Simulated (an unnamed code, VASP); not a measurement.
# Na7LiNb8O24 (Li0.12Na0.88NbO3, orthorhombic perovskite): VASP beside the unnamed code

Aim: how closely do two programs agree when they are given the same cell, functional and k mesh? The cell is invented: As first built, before any earlier steps moved the atoms or strained the cell (in the runner's words): 1x1x1 conventional cells of the NaNbO3 type (40 atoms: 1 Li, 24 O, 7 Na, 8 Nb); Na/Li share their sites, one random draw; start lattice of NaNbO3; atoms moved at random by 0.02 A. It may not be a known or stable phase. The structure shown is the end of the unnamed-code relaxation below.

Main program and level: unnamed code; plane waves, with VASP 6.6.1 beside it; PBE.

### 1. The structure

The cell holds 40 atoms: 1 Li, 24 O, 7 Na and 8 Nb. Cell: a = 5.524 Å, b = 5.607 Å, c = 15.791 Å, α = 89.8°, β = 89.8°, γ = 89.4°. It derives from NaNbO3 (NaNbO3 type, space group 57), repeated 1×1×1. As first built, before any earlier steps moved the atoms or strained the cell (in the runner's words): 1x1x1 conventional cells of the NaNbO3 type (40 atoms: 1 Li, 24 O, 7 Na, 8 Nb); Na/Li share their sites, one random draw; start lattice of NaNbO3; atoms moved at random by 0.02 A.

### 2. The unnamed code: relaxation, PBE

The unnamed code runs on its default PAW (the set named soft_2) files.

This run makes the geometry at which the two programs are then compared.

input.yaml

```yaml
crystal:
  lattice:
    - [5.506, 0.0, 0.0]
    - [0.0, 5.566, 0.0]
    - [0.0, 0.0, 15.52]
  atoms:
    - { symbol: Li, position: [0.75535, 0.24644, 8.0e-05] }
    - { symbol: O, position: [0.30887, 0.24823, 0.9992] }
    - { symbol: O, position: [0.69778, 0.75128, 0.50014] }
    - { symbol: O, position: [0.69262, 0.74989, 0.0009] }
    - { symbol: O, position: [0.29912, 0.24836, 0.49755] }
    - { symbol: O, position: [0.18632, 0.22638, 0.2497] }
    - { symbol: O, position: [0.1864, 0.26797, 0.7502] }
    - { symbol: O, position: [0.80832, 0.72396, 0.24931] }
    - { symbol: O, position: [0.80882, 0.76741, 0.74803] }
    - { symbol: O, position: [0.53426, 0.02848, 0.13896] }
    - { symbol: O, position: [0.53985, 0.4651, 0.85996] }
    - { symbol: O, position: [0.46721, 0.5299, 0.35986] }
    - { symbol: O, position: [0.4644, 0.96823, 0.63842] }
    - { symbol: O, position: [0.46428, 0.97288, 0.85801] }
    - { symbol: O, position: [0.46712, 0.53243, 0.13917] }
    - { symbol: O, position: [0.54327, 0.47074, 0.63845] }
    - { symbol: O, position: [0.53627, 0.03407, 0.35976] }
    - { symbol: O, position: [0.96848, 0.46676, 0.11086] }
    - { symbol: O, position: [0.97123, 0.03057, 0.89026] }
    - { symbol: O, position: [0.03232, 0.96746, 0.38847] }
    - { symbol: O, position: [0.0319, 0.5323, 0.61116] }
    - { symbol: O, position: [0.03816, 0.52824, 0.88898] }
    - { symbol: O, position: [0.03635, 0.95984, 0.1094] }
    - { symbol: O, position: [0.96565, 0.03752, 0.61089] }
    - { symbol: O, position: [0.96481, 0.46568, 0.38968] }
    - { symbol: Na, position: [0.24853, 0.74846, 0.99961] }
    - { symbol: Na, position: [0.75828, 0.24957, 0.49975] }
    - { symbol: Na, position: [0.23895, 0.74996, 0.49943] }
    - { symbol: Na, position: [0.24324, 0.78435, 0.24997] }
    - { symbol: Na, position: [0.24143, 0.71678, 0.75136] }
    - { symbol: Na, position: [0.76098, 0.2841, 0.24834] }
    - { symbol: Na, position: [0.76226, 0.21193, 0.74738] }
    - { symbol: Nb, position: [0.25549, 0.26897, 0.12641] }
    - { symbol: Nb, position: [0.26475, 0.22481, 0.873] }
    - { symbol: Nb, position: [0.74415, 0.77397, 0.37357] }
    - { symbol: Nb, position: [0.74265, 0.73032, 0.62687] }
    - { symbol: Nb, position: [0.73965, 0.72752, 0.87385] }
    - { symbol: Nb, position: [0.73957, 0.77313, 0.12509] }
    - { symbol: Nb, position: [0.26013, 0.22849, 0.62632] }
    - { symbol: Nb, position: [0.25445, 0.27177, 0.37123] }
kpoints:
  mp_grid: { grid: [3, 3, 1] }
hamiltonian:
  xc: pbe
scf:
  occupations: { method: fixed }
output:
  forces: true
  stress: true
relax:
  f_tol: 0.02
  max_steps: 45
  cell: { stress_tol: 0.1 }
```

On the command line:

```bash
$ dft run input.yaml --threads 4 --pin off --max-ram 15360MiB --backend cpu --events-out ev --progress --plain --runs-dir out
```

Numbers of over 12 decimals in the logs are rounded to 6 here.

Log:

```text
The last accepted step is kept in <dir> (removed where the run ends without a failure and the disk answers)
Engine: dft, aarch64-unknown-linux-gnu
Pseudopotentials: kind: paw
Pseudopotential: Li, paw, valence charge 3, recommended cutoff 420 eV (normal), Li.paw
Pseudopotential: O, paw, valence charge 6, recommended cutoff 420 eV (normal), O.paw
Pseudopotential: Na, paw, valence charge 9, recommended cutoff 420 eV (normal), Na.paw
Pseudopotential: Nb, paw, valence charge 13, recommended cutoff 420 eV (normal), Nb.paw
Functional definition: PBE
  parameter kappa = 0.804
  parameter beta = 0.066725
  exchange = pbe_x(kappa = kappa, mu = beta*pi^2/3)
  correlation = pbe_c(beta = beta)
Crystal: 40 atoms, lattice volume = 475.632 Å³
Basis set: ecut = 420 eV, 9255 PW (Γ), exchange–correlation on 80×80×216 points (8 copies of the dense FFT grid, shifted against one another)
Bands: 197, of which v1, the nominal top of the filled ones, is band 157 counted from 1 (156 counted from 0)
Symmetry: 1 space group operations
Space group: P1 (ITA 1), of the structure as read, at distance tolerance 7.8e-5 Å
k-points: 5 of 9 (time reversal used)
Non-local potential: Li, projectors of the file, l = 0: 3, l = 1: 2, l = 2: 1
Non-local potential: O, projectors of the file, l = 0: 2, l = 1: 2, l = 2: 1
Non-local potential: Na, projectors of the file, l = 0: 3, l = 1: 2, l = 2: 1
Non-local potential: Nb, projectors of the file, l = 0: 3, l = 1: 2, l = 2: 2, l = 3: 1
PAW form: soft (Blöchl's): semilocal exchange-correlation on the pseudo side does not see the compensation charge
PAW one-centre angular grid: Li, 110 points (default); XC on 64 Gauss nodes
PAW one-centre angular grid: O, 110 points (default); XC on 64 Gauss nodes
PAW one-centre angular grid: Na, 110 points (default); XC on 64 Gauss nodes
PAW one-centre angular grid: Nb, 590 points (default); XC on 64 Gauss nodes
Initial density: superposition of atomic densities (neutral atoms: chi_scale 0, normalization atom), corrected by the library's trained network
Initial wavefunctions: pseudopotential atomic-orbital guess
Functional: x = pbe(κ = 0.804, μ = 0.219515), c = pbe(β = 0.066725)
SCF iter   1: F=—  HF=-60685.612402 eV  |F-HF|=—  |Δ(HF+E_count)|=         —  Δρ=1.82e-3  dr2=1.30e-2  ethr=1.77e-3  ⟨swp⟩=4.8  Hψ=2741  notcnv=0  defer=186
preconditioner: auto → Resta (q_TF=auto, 2.546 Å⁻¹)  ε∞=4.3  [insulator: Δε(μ)=2.058 eV  Ē_g=14.314 eV  n_scr=116 (ndim 8)  ℏωp=26.0 eV  f_vac=0.034  ε∞_Penn≈4.3]
SCF iter   2: F=—  HF=-60685.625823 eV  |F-HF|=—  |Δ(HF+E_count)|=   1.34e-2  Δρ=1.01e-3  dr2=2.70e-3  ethr=4.13e-6  ⟨swp⟩=2.0  Hψ=1765  notcnv=0  defer=190
SCF iter   3: F=—  HF=-60685.626997 eV  |F-HF|=—  |Δ(HF+E_count)|=   1.17e-3  Δρ=5.07e-4  dr2=9.22e-4  ethr=8.59e-7  ⟨swp⟩=2.0  Hψ=1259  notcnv=0  defer=187
SCF iter   4: F=—  HF=-60685.627326 eV  |F-HF|=—  |Δ(HF+E_count)|=   3.29e-4  Δρ=1.19e-4  dr2=6.83e-5  ethr=2.94e-7  ⟨swp⟩=2.0  Hψ=1221  notcnv=0  defer=176
SCF iter   5: F=—  HF=-60685.627289 eV  |F-HF|=—  |Δ(HF+E_count)|=   3.69e-5  Δρ=6.16e-5  dr2=1.82e-5  ethr=2.17e-8  ⟨swp⟩=2.0  Hψ=1628  notcnv=0  defer=172
SCF iter   6: F=—  HF=-60685.627291 eV  |F-HF|=—  |Δ(HF+E_count)|=   2.01e-6  Δρ=3.85e-5  dr2=6.79e-6  ethr=5.79e-9  ⟨swp⟩=2.0  Hψ=1294  notcnv=0  defer=172
SCF iter   7: F=—  HF=-60685.627291 eV  |F-HF|=—  |Δ(HF+E_count)|=   1.64e-7  Δρ=9.02e-6  dr2=4.55e-7  ethr=2.16e-9  ⟨swp⟩=2.0  Hψ=1227  notcnv=0  defer=172
SCF iter   8: F=—  HF=-60685.627291 eV  |F-HF|=—  |Δ(HF+E_count)|=   1.12e-7  Δρ=6.31e-6  dr2=1.87e-7  ethr=3.18e-11  ⟨swp⟩=4.0  Hψ=2933  notcnv=0
SCF iter   9: F=-60685.627291 eV  HF=-60685.627291 eV  |F-HF|=2.12e-9  |Δ(HF+E_count)|=   7.71e-9  Δρ=1.54e-6  dr2=1.08e-8  ethr=3.18e-11  ⟨swp⟩=4.0  Hψ=2454  notcnv=0
SCF 1 converged in 9 iterations: F = -60685.627291 eV  dr2 = 1.08e-8
  greatest PAW one-centre occupation: 1.000 electrons in one spin orbital (limit 2), on the Li atom at site 0 (counted from 0), in its partial waves of l = 0
relax step   1: F+E_penalty+E_count = -60685.62729121 eV  Δ(F+E_penalty+E_count) = +0.000e0 eV  max|allowed force component| = 4.046e0 eV/Å  Δτ_max = 0.0000 Å  P = +5.433 GPa  Ω = 475.632 Å³  (9 SCF iters, dr2 threshold 1.00e-7 eV, accepted)
Crystal: 40 atoms, lattice volume = 487.008 Å³
Basis set: ecut = 420 eV, 9539 PW (Γ), exchange–correlation on 80×80×216 points (8 copies of the dense FFT grid, shifted against one another)
Initial density: handed on by an earlier stage of this run
Initial wavefunctions: those handed on with the density
iter 1 solved again at ethr=1.29e-4 eV; its pass at ethr=3.10e-3 eV (dr2=4.04e-1 eV) is discarded
SCF iter   1: F=—  HF=-60686.886754 eV  |F-HF|=—  |Δ(HF+E_count)|=         —  Δρ=1.27e-2  dr2=4.07e-1  ethr=1.29e-4  ⟨swp⟩=1.0  Hψ=3341  notcnv=0  defer=189
[...]
iter 1 solved again at ethr=1.17e-7 eV; its pass at ethr=3.10e-3 eV (dr2=3.69e-4 eV) is discarded
SCF iter   1: F=—  HF=-60687.334264 eV  |F-HF|=—  |Δ(HF+E_count)|=         —  Δρ=8.43e-5  dr2=9.88e-7  ethr=1.17e-7  ⟨swp⟩=3.0  Hψ=5156  notcnv=0  defer=190
preconditioner: auto → Resta (q_TF=auto, 2.534 Å⁻¹)  ε∞=4.3  [insulator: Δε(μ)=2.583 eV  Ē_g=14.145 eV  n_scr=120 (ndim 8)  ℏωp=25.7 eV  f_vac=0.043  ε∞_Penn≈4.3]
[...]
SCF converged after 5 iterations
Free energy (F): -60687.335271 eV
Harris-Foulkes:  -60687.335271 eV  (|F-HF|=1.11e-9)
Internal energy: -60687.335271 eV  (E = F + TS)
E sigma→0 (E₀):  -60687.335271 eV
Fermi energy:    6.991263 eV
--- Per-component energies (eV) ---
  E_band       = -2930.382739
  E_kinetic    = 8223.087174
  E_local      = -24357.678970  (includes V_loc(G=0)·N_el)
  E_nonlocal   = 2836.784571
  E_hartree    = 8346.397809
  E_xc         = -3466.586715
  E_vxc        = -4336.271377  (∫ρ·V_xc dr)
  E_paw        = -30228.189067  (= ΣΔE_a)
  E_vpaw       = -1989.158797  (= ΣTr[D̂ρ^β])
  E_aug_tail   = 0.058675  (compensation charges beyond the density's cutoff)
  E_ewald      = -22041.208747
  E_smearing   = -0.000000  (= −TS)
  E_closure    = -0.000000  (closes the sum)
  Σ components = -60687.335271   (vs F -60687.335271, Δ=0.00e0)
--- Forces (eV/Å), atoms counted from 1 ---
  atom   1  Li     0.00137897     0.00332905     0.00592737
  atom   2  O      0.00594079    -0.00365642    -0.00170209
  atom   3  O     -0.00089368     0.00241973     0.00023144
  atom   4  O     -0.00240864     0.00302468    -0.01469697
  atom   5  O     -0.00061339    -0.00127492    -0.00093878
  atom   6  O     -0.00144500    -0.00081117    -0.00437145
  atom   7  O      0.00000227     0.00200588    -0.00019174
  atom   8  O      0.00086173    -0.00226566     0.00494174
  atom   9  O     -0.00328469    -0.00346156     0.01190526
  atom  10  O     -0.00298069     0.00417186     0.00430570
  atom  11  O     -0.00077779    -0.00306287     0.00542844
  atom  12  O      0.00231369     0.00240706     0.00075411
  atom  13  O      0.00308411    -0.00259182     0.00271904
  atom  14  O      0.01100183    -0.00588554     0.00289865
  atom  15  O     -0.00008486    -0.00076325     0.00167180
  atom  16  O      0.00001776     0.00000909     0.00155751
  atom  17  O     -0.00174219     0.00075948     0.00030104
  atom  18  O     -0.01080793    -0.00033510     0.00049952
  atom  19  O     -0.00955804    -0.00470042     0.00359847
  atom  20  O      0.00169562    -0.00026298     0.00157003
  atom  21  O      0.00417599     0.00179134     0.00250532
  atom  22  O     -0.00291769     0.00583762     0.00202525
  atom  23  O      0.00658811     0.00348762     0.00195349
  atom  24  O     -0.00492934    -0.00179038     0.00349851
[...]
atom  33  Nb     0.01095823    -0.00407388    -0.00311881
  atom  34  Nb    -0.00881578     0.00173798    -0.00485278
  atom  35  Nb     0.00219025    -0.00020350    -0.00604148
  atom  36  Nb    -0.00093101    -0.00006231    -0.00308706
  atom  37  Nb     0.00731536     0.00147324    -0.01773058
  atom  38  Nb    -0.00007948    -0.00108162     0.00313873
  atom  39  Nb    -0.00083165     0.00089051    -0.00790566
  atom  40  Nb     0.00199969    -0.00064300     0.00110098
  max |Σ_I F_I| component: 9.75e-5 eV/Å
--- Stress (GPa, compression-positive) ---
        0.056501       0.004726       0.006601
        0.004726       0.046686       0.006029
        0.006601       0.006030       0.066407
  P = ⅓ Tr σ = 0.0565 GPa (0.565 kbar)
--- Relaxed structure (44 steps of the walk, 40 accepted, 2 SCFs on fresh bases) ---
  F+E_penalty+E_count = -60687.33527076 eV   max|allowed force component| = 1.773e-2 eV/Å   (the final SCF, on the basis selected at the relaxed cell)
  cell:  # Å, volume = 489.0176 Å³
    - [5.523658, 0.028986, 0.011961]
    - [0.029302, 5.606688, 0.00793407]
    - [0.033716, 0.022123, 15.790872]
  atoms:
    - { symbol: Li, position: [0.672045, 0.155063, -0.032289] }
    - { symbol: O, position: [0.334251, 0.242150, 1.001891] }
    - { symbol: O, position: [0.688685, 0.753984, 0.503681] }
    - { symbol: O, position: [0.688587, 0.782156, 0.00155369] }
    - { symbol: O, position: [0.315174, 0.248385, 0.503220] }
    - { symbol: O, position: [0.187384, 0.239618, 0.252091] }
    - { symbol: O, position: [0.186277, 0.273780, 0.753875] }
    - { symbol: O, position: [0.819694, 0.726343, 0.252608] }
    - { symbol: O, position: [0.814053, 0.772401, 0.754379] }
    - { symbol: O, position: [0.537261, 0.024259, 0.148387] }
    - { symbol: O, position: [0.546889, 0.465150, 0.863830] }
    - { symbol: O, position: [0.468227, 0.524089, 0.362245] }
    - { symbol: O, position: [0.466270, 0.976353, 0.646126] }
    - { symbol: O, position: [0.459268, 0.973575, 0.863287] }
    - { symbol: O, position: [0.474078, 0.526724, 0.142255] }
    - { symbol: O, position: [0.538513, 0.475086, 0.644773] }
    - { symbol: O, position: [0.533395, 0.022344, 0.360968] }
    - { symbol: O, position: [0.975969, 0.467133, 0.108680] }
    - { symbol: O, position: [0.950818, 0.055501, 0.895292] }
    - { symbol: O, position: [0.034478, 0.961844, 0.392962] }
    - { symbol: O, position: [0.042485, 0.548624, 0.613253] }
    - { symbol: O, position: [0.049086, 0.552094, 0.894646] }
    - { symbol: O, position: [0.042835, 0.961076, 0.114348] }
    - { symbol: O, position: [0.962871, 0.047772, 0.613222] }
    - { symbol: O, position: [0.967535, 0.461154, 0.395886] }
    - { symbol: Na, position: [0.255388, 0.761262, 0.999179] }
    - { symbol: Na, position: [0.746564, 0.230691, 0.494445] }
    - { symbol: Na, position: [0.256042, 0.734549, 0.494424] }
    - { symbol: Na, position: [0.265356, 0.789799, 0.244651] }
    - { symbol: Na, position: [0.256785, 0.714475, 0.745693] }
    - { symbol: Na, position: [0.746039, 0.289020, 0.243280] }
    - { symbol: Na, position: [0.734845, 0.206317, 0.745917] }
    - { symbol: Nb, position: [0.255896, 0.276160, 0.118739] }
    - { symbol: Nb, position: [0.229519, 0.232264, 0.871204] }
    - { symbol: Nb, position: [0.764457, 0.765851, 0.369728] }
    - { symbol: Nb, position: [0.748865, 0.729094, 0.621019] }
    - { symbol: Nb, position: [0.756375, 0.722007, 0.871110] }
    - { symbol: Nb, position: [0.757935, 0.777082, 0.119937] }
    - { symbol: Nb, position: [0.246096, 0.230372, 0.620126] }
    - { symbol: Nb, position: [0.247380, 0.268649, 0.368960] }
```

Wall time 11 min (4 threads of Arm Neoverse V1, shared host); peak memory 2 GiB.

In the SCF lines HF is the Harris–Foulkes energy and dr2 the Hartree energy of the density residual, in eV; the loop may stop once dr2 is under the threshold and the program's other checks hold. Hψ counts applications of the Hamiltonian.

[end of part 1 of 2]

[Lines on the potential files, build, host, timing and source positions are cut from VASP's logs without a mark.]

[Logs are printed without paths, hosts, clocks, repeated set-up lines and the standing remarks that a program may print on its own settings, such as how far it seeks lower states.]

[Hosts, paths, dates, database ids (printed as entryN), source tags and the programs' standing remarks are cut or masked in the printed files.]

[VASP runs that did not converge can be left out without a line of their own.]
